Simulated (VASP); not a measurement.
Here is a VASP 6.6.1 calculation.

INCAR

```
PREC = Accurate
ENCUT = 500
EDIFF = 1E-6
ISMEAR = -1
SIGMA = 0.05
LREAL = False
LASPH = True
NELM = 120
ALGO = Normal
ISIF = 2
LWAVE = False
LCHARG = False
GGA = CA
NBANDS = 21
GGA_COMPAT = False
```

Contents of KPOINTS:

```
Automatic mesh
0
Gamma
  9 9 9
```

POSCAR

```
TlBi
1.0
    3.4577744329      0.0000000000      0.0000000000
    0.0000000000      3.4577744329      0.0000000000
    0.0000000000      0.0000000000      3.4577744329
Tl Bi
1 1
Direct
    0.0000000000      0.0000000000      0.0000000000
    0.5000000000      0.5000000000      0.5000000000
```

Potentials or basis: VASP PAW LDA potentials, release 64 (Tl_d, Bi_d).

Launch:

```console
$ cat potpaw_LDA.64/Tl_d/POTCAR potpaw_LDA.64/Bi_d/POTCAR > POTCAR
$ mpirun -np 1 vasp_std > vasp.out
```

(1) Estimate the pressure.

(2) Predict the band gap on the k mesh.

## Answers

(1) 37.8 GPa.

(2) zero (bands 14 and 15 overlap by 4.76 eV).

Caveat: the cell stands under pressure; spin-orbit coupling is left out, which moves the levels of the heavy elements.

Cost: the LDA single point behind this (2 atoms in its input) took 19 s of wall time on one MPI rank of Intel Xeon (Emerald Rapids). The host was shared with other jobs.
